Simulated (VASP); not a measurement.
# ZnCo3 (I4/mmm) in VASP: a series of runs, part 2 of 2

VASP 6.6.1.

### Step 5. Single point, PBEsol

This run uses another cell than the first one, of 10.97 Å³/atom.

File INCAR:

```
PREC = Accurate ; ENCUT = 520
EDIFF = 1E-6 ; ISMEAR = 0
SIGMA = 0.1 ; LREAL = False
LASPH = True ; NELM = 60
ALGO = Fast ; ISIF = 2
LWAVE = False ; LCHARG = False
GGA = PS ; NBANDS = 28
```

File KPOINTS:

```
regular mesh
0
Gamma
  16 16 16
```

File POSCAR:

```
ZnCo3
1.0
   -1.7611871503      1.7611871503      3.5350851576
    1.7611871503     -1.7611871503      3.5350851576
    1.7611871503      1.7611871503     -3.5350851576
Zn Co
1 3
Direct
    0.0000000000      0.0000000000      0.0000000000
    0.7500000000      0.2500000000      0.5000000000
    0.2500000000      0.7500000000      0.5000000000
    0.5000000000      0.5000000000      0.0000000000
```

Potentials or basis: VASP PAW PBE potentials, release 64 (Zn, Co).

Run with:

```console
cat potpaw_PBE.64/Zn/POTCAR potpaw_PBE.64/Co/POTCAR > POTCAR
mpirun -np 1 vasp_std > vasp.out
```

OUTCAR:

```text
PREC = Accurate
   ENCUT = 520
   EDIFF = 1E-6
   ISMEAR = 0
   LREAL = False
   LASPH = True
   NELM = 60
   ISIF = 2
   GGA = PS

 ion  position               nearest neighbor table
   1  0.000  0.000  0.000-   4 2.49   4 2.49   4 2.49   4 2.49   3 2.50   2 2.50   3 2.50   3 2.50
                             2 2.50   2 2.50   3 2.50   2 2.50
   2  0.750  0.250  0.500-   3 2.49   3 2.49   3 2.49   3 2.49   4 2.50   1 2.50   4 2.50   1 2.50
                             4 2.50   4 2.50   1 2.50   1 2.50
   3  0.250  0.750  0.500-   2 2.49   2 2.49   2 2.49   2 2.49   4 2.50   1 2.50   4 2.50   4 2.50
                             1 2.50   1 2.50   4 2.50   1 2.50
   4  0.500  0.500  0.000-   1 2.49   1 2.49   1 2.49   1 2.49   3 2.50   2 2.50   3 2.50   2 2.50
                             3 2.50   3 2.50   2 2.50   2 2.50

  LATTYP: Found a body centered tetragonal cell.
 ALAT       =     3.5223743006
 C/A-ratio  =     2.0072172097

  Lattice vectors:

 A1 = (  -1.7611871503,   1.7611871503,   3.5350851576)
 A2 = (   1.7611871503,  -1.7611871503,   3.5350851576)
 A3 = (   1.7611871503,   1.7611871503,  -3.5350851576)

Analysis of symmetry for initial positions (statically):
=====================================================================
 Subroutine PRICEL returns:
 Original cell was already a primitive cell.

 Routine SETGRP: Setting up the symmetry group for a
 body centered tetragonal supercell.

 Subroutine GETGRP returns: Found 16 space group operations
 (whereof 16 operations were pure point group operations)
 out of a pool of 16 trial point group operations.

The static configuration has the point symmetry D_4h.

Analysis of symmetry for dynamics (positions and initial velocities):
=====================================================================
 Subroutine PRICEL returns:
 Original cell was already a primitive cell.

 Routine SETGRP: Setting up the symmetry group for a
[... 128 lines left out ...]
   IMIX   =      4    mixing-type and parameters
     AMIX     =   0.40;   BMIX     =  1.00
     AMIX_MAG =   1.60;   BMIX_MAG =  1.00
  volume/ion in A,a.u.               =      10.97        74.00
  Fermi-wavevector in a.u.,A,eV,Ry     =   1.574247  2.974895 33.718666  2.478252
  Thomas-Fermi vector in A             =   2.675409
   LORBIT       =      0    0 simple, 1 ext, 2 COOP (PROOUT), +10 PAW based schemes
   GGA     = PS    functional components
   LHFCALC =     F    Hartree Fock is set to
   AEXX    =    0.0000 exact exchange contribution
   IVDW    =     0    specifies the selected vdW correction
   LEPSILON=     F    determine dielectric tensor
   LRPA    =     F    only Hartree local field effects (RPA)
 non-spin polarized calculation
 RMM-DIIS sequential band-by-band and
 Gauss-broadening in eV      SIGMA  =   0.10
  energy-cutoff  :      520.00
  volume of cell :       43.86
 maximum number of plane-waves:      1210
   NGX = 17   NGY = 17   NGZ = 17

 number of electron      39.0000020 magnetization

 Free energy of the ion-electron system (eV)
  ---------------------------------------------------
  ext. energy  EPLUGINS =         0.00000000
  ---------------------------------------------------
  free energy    TOTEN  =       -24.29644831 eV

  energy without entropy =      -24.26899801  energy(sigma->0) =      -24.28272316

 E-fermi :   8.3702     XC(G=0): -13.5186

 val. band max:        8.3698778140   @ k =   0.2500   0.2500   0.0625
 cond. band min:       8.3704850667   @ k =   0.3750   0.2500   0.1250
 fundamental gap:      0.0006072527
 Fermi energy:         8.3701793185

 k-point     1 :       0.0000    0.0000    0.0000
  band No.  band energies     occupation
      1      -1.2710      2.00000
      2       1.1952      2.00000
      3       1.2132      2.00000
      4       1.3282      2.00000
      5       1.4262      2.00000
      6       1.4262      2.00000
[... 733 lines left out ...]
     27      17.0743      0.00000
     28      18.4502      0.00000

 [... further k-points ...]

------------------------ aborting loop because EDIFF is reached ----------------------------------------

  FORCE on cell =-STRESS in cart. coord.  units (eV):
  Direction    XX          YY          ZZ          XY          YZ          ZX
  --------------------------------------------------------------------------------------
  -------------------------------------------------------------------------------------
  Total       -2.1860706     -2.1860706     -2.3421056      0.0000000     -0.0000000      0.0000000
  in kB      -79.8553253    -79.8553253    -85.5551516      0.0000000     -0.0000000      0.0000000
  external PRESSURE =     -81.7552674 kB  Pullay stress =       0.0000000 kB

 VOLUME and BASIS-vectors are now :
 -----------------------------------------------------------------------------
  energy-cutoff  :      520.00
  volume of cell :       43.86
      direct lattice vectors                 reciprocal lattice vectors
    -1.761187150  1.761187150  3.535085158     0.000000000  0.283899414  0.141439308
     1.761187150 -1.761187150  3.535085158     0.283899414  0.000000000  0.141439308
     1.761187150  1.761187150 -3.535085158     0.283899414  0.283899414  0.000000000

 POSITION                                       TOTAL-FORCE (eV/Angst)
 -----------------------------------------------------------------------------------
      0.00000      0.00000      0.00000         0.000000     -0.000000     -0.000000
     -0.00000      1.76119      1.76754        -0.000000      0.000000      0.000000
      1.76119     -0.00000      1.76754        -0.000000     -0.000000     -0.000000
      0.00000      0.00000      3.53509         0.000000     -0.000000     -0.000000
 -----------------------------------------------------------------------------------
    total drift:                               -0.000000     -0.000000     -0.000000

  FREE ENERGIE OF THE ION-ELECTRON SYSTEM (eV)
  ---------------------------------------------------
  free  energy   TOTEN  =       -24.2964483134 eV

  energy  without entropy=      -24.2689980076  energy(sigma->0) =      -24.28272316
```

Wall time 8 min (1 thread of Intel Xeon Platinum 8375C at 2.90GHz (Ice Lake), shared host); peak memory 0.48 GiB.

Results:

```yaml
Free_energy: -24.2964 eV
Pressure: -8.2 GPa
Band_gap_on_the_k_mesh: zero (an odd number of electrons rules out a gap without spin polarisation)
```

Caveat: the cell stands under tension; the PAW data sets were made with another functional, which shifts forces and pressure a little; the run has no spin polarisation.

### Step 6. Overview

| cell | further INCAR settings | gap on the mesh (eV) | pressure (GPa) |
| --- | --- | --- | --- |
| a = 4.069 Å, angles 131.9, 131.9, 70.3°, 4 atoms | ALGO = Fast; EDIFF = 1e-07; NBANDS = 28 | none | 47.2 |
| a = 4.169 Å, angles 131.9, 131.9, 70.3°, 4 atoms | ALGO = Fast; EDIFF = 1e-06; NBANDS = 28 | none | 19.7 |
| a = 4.263 Å, angles 131.9, 131.9, 70.3°, 4 atoms | ALGO = Fast; EDIFF = 1e-07; NBANDS = 28 | none | 0.9 |
| a = 4.324 Å, angles 131.9, 131.9, 70.3°, 4 atoms | ALGO = Fast; EDIFF = 1e-06; NBANDS = 28 | none | -8.2 |

Alike in all rows: task single point; level PBEsol; potentials or basis VASP PAW PBE potentials, release 64 (Zn, Co); no spin polarisation; k mesh 16 × 16 × 16; cutoff (eV) 520; smearing gaussian 0.1 eV.

Caveats: the PAW data sets were made with another functional, which shifts forces and pressure a little; the run has no spin polarisation; the cell stands under pressure (at least some runs); the cell stands under tension (at least some runs).

Total energies depend on the potentials used, so only differences within one code and one set of settings carry meaning.
